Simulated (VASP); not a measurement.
# HfIr3 (Pm-3m) in VASP: further runs

HfIr3 is run at these levels: PBEsol+D3(BJ); tasks: single point.

Everything below comes from runs of VASP 6.6.1. Logs are shortened: lines on timing, memory, paths and dates and some standing lists are left out, and cuts for length are marked.

### 1 The cell of the first run

Symmetry: Pm-3m, No. 221, cubic system. Conventional cell: a = 3.926 Å, b = 3.926 Å, c = 3.926 Å, α = 90.00°, β = 90.00°, γ = 90.00°. Within 3.7 Å of Hf (site symmetry m-3m) lie 12 Ir at 2.78 Å. Ir (site symmetry 4/mmm) has 4 Hf at 2.78 Å and 8 Ir at 2.78 Å within 3.7 Å.

### 2 Single point, PBEsol+D3(BJ)

Input file INCAR:

```
PREC     = Accurate       # precision mode
ENCUT    = 500            # plane-wave cutoff, eV
EDIFF    = 1E-6           # SCF threshold, eV
ISMEAR   = -1             # smearing method
SIGMA    = 0.1            # smearing width, eV
LREAL    = F              # projectors in reciprocal space
LASPH    = T              # aspherical terms in the spheres
NELM     = 120            # most SCF steps
ALGO     = Normal         # electronic algorithm
ISIF     = 2              # what is computed and relaxed
LWAVE    = F              # write WAVECAR
LCHARG   = T              # write CHGCAR
GGA      = PS             # functional
IVDW     = 12             # dispersion correction
LELF     = T              # ELF
LVHAR    = T            
NBANDS   = 26             # bands
GGA_COMPAT= F
```

Input file KPOINTS:

```
Automatic mesh
0
Gamma
  6 6 6
```

Input file POSCAR:

```
HfIr3
1.0
    3.9260000000      0.0000000000      0.0000000000
    0.0000000000      3.9260000000      0.0000000000
    0.0000000000      0.0000000000      3.9260000000
Hf Ir
1 3
Direct
    0.0000000000      0.0000000000      0.0000000000
    0.0000000000      0.5000000000      0.5000000000
    0.5000000000      0.0000000000      0.5000000000
    0.5000000000      0.5000000000      0.0000000000
```

Potentials or basis: VASP PAW PBE potentials, release 64 (Hf_pv, Ir).

Command:

```console
cat potpaw_PBE.64/Hf_pv/POTCAR potpaw_PBE.64/Ir/POTCAR > POTCAR
mpirun -np 1 vasp_std > vasp.out
```

OUTCAR:

```text
PREC = Accurate
   ENCUT = 500
   EDIFF = 1E-6
   ISMEAR = -1
   LREAL = F
   LASPH = T
   NELM = 120
   ISIF = 2
   GGA = PS
   IVDW = 12
 IVDW          = 12

 ion  position               nearest neighbor table
   1  0.000  0.000  0.000-   2 2.78   3 2.78   4 2.78   2 2.78   3 2.78   2 2.78   4 2.78   2 2.78
                             3 2.78   4 2.78   3 2.78   4 2.78
   2  0.000  0.500  0.500-   1 2.78   3 2.78   4 2.78   1 2.78   4 2.78   1 2.78   3 2.78   1 2.78
                             3 2.78   4 2.78   4 2.78   3 2.78
   3  0.500  0.000  0.500-   1 2.78   2 2.78   4 2.78   1 2.78   4 2.78   2 2.78   4 2.78   4 2.78
                             1 2.78   2 2.78   1 2.78   2 2.78
   4  0.500  0.500  0.000-   1 2.78   2 2.78   3 2.78   2 2.78   3 2.78   1 2.78   3 2.78   3 2.78
                             1 2.78   2 2.78   2 2.78   1 2.78

  LATTYP: Found a simple cubic cell.
 ALAT       =     3.9260000000

  Lattice vectors:

 A1 = (   3.9260000000,   0.0000000000,   0.0000000000)
 A2 = (   0.0000000000,   3.9260000000,   0.0000000000)
 A3 = (   0.0000000000,   0.0000000000,   3.9260000000)

Analysis of symmetry for initial positions (statically):
=====================================================================
 Subroutine PRICEL returns:
 Original cell was already a primitive cell.

 Routine SETGRP: Setting up the symmetry group for a
 simple cubic supercell.

 Subroutine GETGRP returns: Found 48 space group operations
 (whereof 48 operations were pure point group operations)
 out of a pool of 48 trial point group operations.

The static configuration has the point symmetry O_h .

Analysis of symmetry for dynamics (positions and initial velocities):
=====================================================================
 Subroutine PRICEL returns:
 Original cell was already a primitive cell.

 Routine SETGRP: Setting up the symmetry group for a
 simple cubic supercell.

 Subroutine GETGRP returns: Found 48 space group operations
 (whereof 48 operations were pure point group operations)
 out of a pool of 48 trial point group operations.

The dynamic configuration has the point symmetry O_h .

 Subroutine INISYM returns: Found 48 space group operations
 (whereof 48 operations are pure point group operations),
 and found     1 'primitive' translations

----------------------------------------------------------------------------------------

                                     Primitive cell

  volume of cell :      60.5133

  direct lattice vectors                    reciprocal lattice vectors
     3.926000000  0.000000000  0.000000000     0.254712175  0.000000000  0.000000000
     0.000000000  3.926000000  0.000000000     0.000000000  0.254712175  0.000000000
     0.000000000  0.000000000  3.926000000     0.000000000  0.000000000  0.254712175

  length of vectors
     3.926000000  3.926000000  3.926000000     0.254712175  0.254712175  0.254712175

  position of ions in fractional coordinates (direct lattice)
     0.000000000  0.000000000  0.000000000
     0.000000000  0.500000000  0.500000000
     0.500000000  0.000000000  0.500000000
     0.500000000  0.500000000  0.000000000

  ion indices of the primitive-cell ions
   primitive index   ion index
                 1           1
                 2           2
                 3           3
                 4           4

----------------------------------------------------------------------------------------

 KPOINTS: Automatic mesh

Automatic generation of k-mesh.
 Grid dimensions read from file:
 generate k-points for:    6    6    6

 Generating k-lattice:

  Cartesian coordinates                     Fractional coordinates (reciprocal lattice)
     0.042452029  0.000000000  0.000000000     0.166666667  0.000000000  0.000000000
     0.000000000  0.042452029  0.000000000     0.000000000  0.166666667  0.000000000
     0.000000000  0.000000000  0.042452029     0.000000000  0.000000000  0.166666667

  Length of vectors
     0.042452029  0.042452029  0.042452029

  Shift w.r.t. Gamma in fractional coordinates (k-lattice)
     0.000000000  0.000000000  0.000000000

 Subroutine IBZKPT returns following result:
 ===========================================

 Found     20 irreducible k-points:

 Following reciprocal coordinates:
            Coordinates               Weight
  0.000000  0.000000  0.000000      1.000000
  0.166667  0.000000  0.000000      6.000000
  0.333333  0.000000  0.000000      6.000000
  0.500000  0.000000  0.000000      3.000000
  0.166667  0.166667  0.000000     12.000000
  0.333333  0.166667  0.000000     24.000000
[... 12 lines left out ...]
  0.500000  0.500000  0.333333      6.000000
  0.500000  0.500000  0.500000      1.000000
   k-points           NKPTS =     20   k-points in BZ     NKDIM =     20   number of bands    NBANDS=     26
   number of dos      NEDOS =    301   number of ions     NIONS =      4
   total plane-waves  NPLWV =  27000
   dimension x,y,z NGX =    30 NGY =   30 NGZ =   30
   dimension x,y,z NGXF=    60 NGYF=   60 NGZF=   60
   ions per type =               1   3
   NGX,Y,Z   is equivalent  to a cutoff of  12.70, 12.70, 12.70 a.u.
   NGXF,Y,Z  is equivalent  to a cutoff of  25.41, 25.41, 25.41 a.u.
 SYSTEM =  unknown system
   PREC   = accura    normal or accurate (medium, high low for compatibility)
   ISTART =      0    job   : 0-new  1-cont  2-samecut
   ICHARG =      2    charge: 1-file 2-atom 10-const
   ISPIN  =      1    spin polarized calculation?
   LNONCOLLINEAR =      F non collinear calculations
   LSORBIT =      F    spin-orbit coupling
   LASPH  =      T    aspherical Exc in radial PAW
   ENCUT  =  500.0 eV  36.75 Ry    6.06 a.u.   7.16  7.16  7.16*2*pi/ulx,y,z
   NELM   =    120;   NELMIN=  2; NELMDL= -5     # of ELM steps
   EDIFF  = 0.1E-05   stopping-criterion for ELM
   LREAL  =      F    real-space projection
   EDIFFG = 0.1E-04   stopping-criterion for IOM
   NSW    =      0    number of steps for IOM
   IBRION =     -1    ionic relax: 0-MD 1-quasi-New 2-CG
   NFREE  =      0    steps in history (QN), initial steepest desc. (CG)
   ISIF   =      2    stress and relaxation
   ISYM   =      2    0-nonsym 1-usesym 2-fastsym
   POTIM  = 0.5000    time-step for ionic-motion
   TEBEG  =    0.0;   TEEND  =   0.0 temperature during run
   PSTRESS=    0.0 pullay stress
   NELECT =      37.0000    total number of electrons
   NUPDOWN=      -1.0000    fix difference up-down
   EMIN   =  10.00;   EMAX   =-10.00  energy-range for DOS
   EFERMI =   0.00;   METHOD = LEGACY
   ISMEAR =    -1;   SIGMA  =   0.10  broadening in eV -4-tet -1-fermi 0-gaus
   EFERMI_NEDOS =   21; number of points for ismear=-14 and -15
   IALGO  =     38    algorithm
   IMIX   =      4    mixing-type and parameters
     AMIX     =   0.40;   BMIX     =  1.00
     AMIX_MAG =   1.60;   BMIX_MAG =  1.00
  volume/ion in A,a.u.               =      15.13       102.09
  Fermi-wavevector in a.u.,A,eV,Ry     =   1.389500  2.625774 26.268895  1.930709
  Thomas-Fermi vector in A             =   2.513524
   LORBIT       =      0    0 simple, 1 ext, 2 COOP (PROOUT), +10 PAW based schemes
   GGA     = PS    functional components
   LHFCALC =     F    Hartree Fock is set to
   AEXX    =    0.0000 exact exchange contribution
   IVDW    =    12    specifies the selected vdW correction
   LEPSILON=     F    determine dielectric tensor
   LRPA    =     F    only Hartree local field effects (RPA)
 non-spin polarized calculation
  energy-cutoff  :      500.00
  volume of cell :       60.51
 maximum number of plane-waves:      1568
 NGX is ok and might be reduce to    30
   NGX = 15   NGY = 15   NGZ = 15

 number of electron      36.9999994 magnetization

 Free energy of the ion-electron system (eV)
  ---------------------------------------------------
  ext. energy  EPLUGINS =         0.00000000
  ---------------------------------------------------
  free energy    TOTEN  =       -43.27336816 eV

  energy without entropy =      -43.17392279  energy(sigma->0) =      -43.22364547

 E-fermi :   8.2916     XC(G=0): -13.6027

 val. band max:        8.2682014679   @ k =   0.5000   0.5000   0.3333
 cond. band min:       8.3105431120   @ k =   0.3333   0.3333   0.0000
 fundamental gap:      0.0423416441
 Fermi energy:         8.2916440262

 k-point     1 :       0.0000    0.0000    0.0000
  band No.  band energies     occupation
      1     -21.5017      2.00000
      2     -21.5017      2.00000
      3     -21.5017      2.00000
      4      -1.2861      2.00000
      5       1.8951      2.00000
      6       1.9269      2.00000
[... 18 lines left out ...]
     25      15.1142      0.00000
     26      15.1142      0.00000

 k-point     2 :       0.1667    0.0000    0.0000
  band No.  band energies     occupation
      1     -21.5253      2.00000
      2     -21.5058      2.00000
      3     -21.5058      2.00000
      4      -0.8741      2.00000
      5       2.0809      2.00000
      6       2.2037      2.00000
[... 18 lines left out ...]
     25      15.0450      0.00000
     26      15.3471      0.00000

 k-point     3 :       0.3333    0.0000    0.0000
  band No.  band energies     occupation
      1     -21.5719      2.00000
      2     -21.5139      2.00000
      3     -21.5139      2.00000
      4       0.2554      2.00000
      5       2.3298      2.00000
      6       2.9000      2.00000
[... 18 lines left out ...]
     25      14.9312      0.00000
     26      16.5071      0.00000

 k-point     4 :       0.5000    0.0000    0.0000
  band No.  band energies     occupation
      1     -21.5951      2.00000
      2     -21.5179      2.00000
      3     -21.5179      2.00000
      4       1.4637      2.00000
      5       1.9343      2.00000
      6       3.3370      2.00000
[... 18 lines left out ...]
     25      14.8846      0.00000
     26      16.2227      0.00000
[... 380 lines left out ...]
      1     -21.5544      2.00000
      2     -21.5505      2.00000
      3     -21.5352      2.00000
      4       1.8302      2.00000
      5       2.0383      2.00000
      6       2.3818      2.00000
[... 18 lines left out ...]
     25      13.6223      0.00000
     26      14.0157      0.00000

 k-point    19 :       0.5000    0.5000    0.3333
  band No.  band energies     occupation
      1     -21.5476      2.00000
      2     -21.5476      2.00000
      3     -21.5386      2.00000
      4       1.8850      2.00000
      5       1.8886      2.00000
      6       1.8886      2.00000
[... 18 lines left out ...]
     25      13.4230      0.00000
     26      13.5233      0.00000

 k-point    20 :       0.5000    0.5000    0.5000
  band No.  band energies     occupation
      1     -21.5406      2.00000
      2     -21.5406      2.00000
      3     -21.5406      2.00000
      4       1.6230      2.00000
      5       1.6230      2.00000
      6       1.6230      2.00000
[... 18 lines left out ...]
     25      12.2633      0.00000
     26      14.0769      0.00000

------------------------ aborting loop because EDIFF is reached ----------------------------------------

 Edisp (eV)   -2.76533

 E8    (eV) :    -1.9589

  FORCE on cell =-STRESS in cart. coord.  units (eV):
  Direction    XX          YY          ZZ          XY          YZ          ZX
  --------------------------------------------------------------------------------------
  -------------------------------------------------------------------------------------
  Total      -3.16930    -3.16930    -3.16930     0.00000    -0.00000    -0.00000
  in kB     -83.91191   -83.91191   -83.91191     0.00000    -0.00000    -0.00000
  external pressure =      -83.91 kB  Pullay stress =        0.00 kB

 VOLUME and BASIS-vectors are now :
 -----------------------------------------------------------------------------
  energy-cutoff  :      500.00
  volume of cell :       60.51
      direct lattice vectors                 reciprocal lattice vectors
     3.926000000  0.000000000  0.000000000     0.254712175  0.000000000  0.000000000
     0.000000000  3.926000000  0.000000000     0.000000000  0.254712175  0.000000000
     0.000000000  0.000000000  3.926000000     0.000000000  0.000000000  0.254712175

 POSITION                                       TOTAL-FORCE (eV/Angst)
 -----------------------------------------------------------------------------------
      0.00000      0.00000      0.00000         0.000000      0.000000      0.000000
      0.00000      1.96300      1.96300         0.000000      0.000000      0.000000
      1.96300      0.00000      1.96300         0.000000      0.000000      0.000000
      1.96300      1.96300      0.00000         0.000000      0.000000      0.000000
 -----------------------------------------------------------------------------------
    total drift:                                0.000000      0.000000     -0.000000

  FREE ENERGIE OF THE ION-ELECTRON SYSTEM (eV)
  ---------------------------------------------------
  free  energy   TOTEN  =       -46.0386959847 eV

  energy  without entropy=      -45.9392506129  energy(sigma->0) =      -45.98897330
```

It took 23 s on 1 thread of Intel Xeon (Emerald Rapids), shared host; peak memory 0.19 GiB.

Results:

| Property | Result |
| --- | --- |
| Free energy | -46.0387 eV |
| Pressure | -8.4 GPa |
| Band gap on the k mesh | zero (an odd number of electrons rules out a gap without spin polarisation) |
| Dispersion energy per atom | -0.691 eV |

Levels at points of the mesh, in eV from the Fermi level:
| k point | band 17 | band 18 | band 19 | band 20 | band 21 | band 22 |
| --- | --- | --- | --- | --- | --- | --- |
| (0.00, 0.00, 0.00) | 1.93 | 1.93 | 1.93 | 2.93 | 2.93 | 2.93 |
| (0.50, 0.00, 0.00) | -1.06 | -1.06 | 0.38 | 1.94 | 2.03 | 2.03 |
| (0.50, 0.50, 0.00) | -1.58 | -1.58 | -0.70 | -0.65 | 2.96 | 2.96 |
| (0.50, 0.50, 0.50) | 0.85 | 0.85 | 0.85 | 1.40 | 1.40 | 1.40 |

Caveat: three body term missing; the cell stands under tension; the PAW data sets were made with another functional, which shifts forces and pressure a little; spin-orbit coupling is left out, which moves the levels of the heavy elements.

(Continued in part 2 of 2.)

The gap in the log of VASP goes by the Fermi energy; the results here count the filled bands.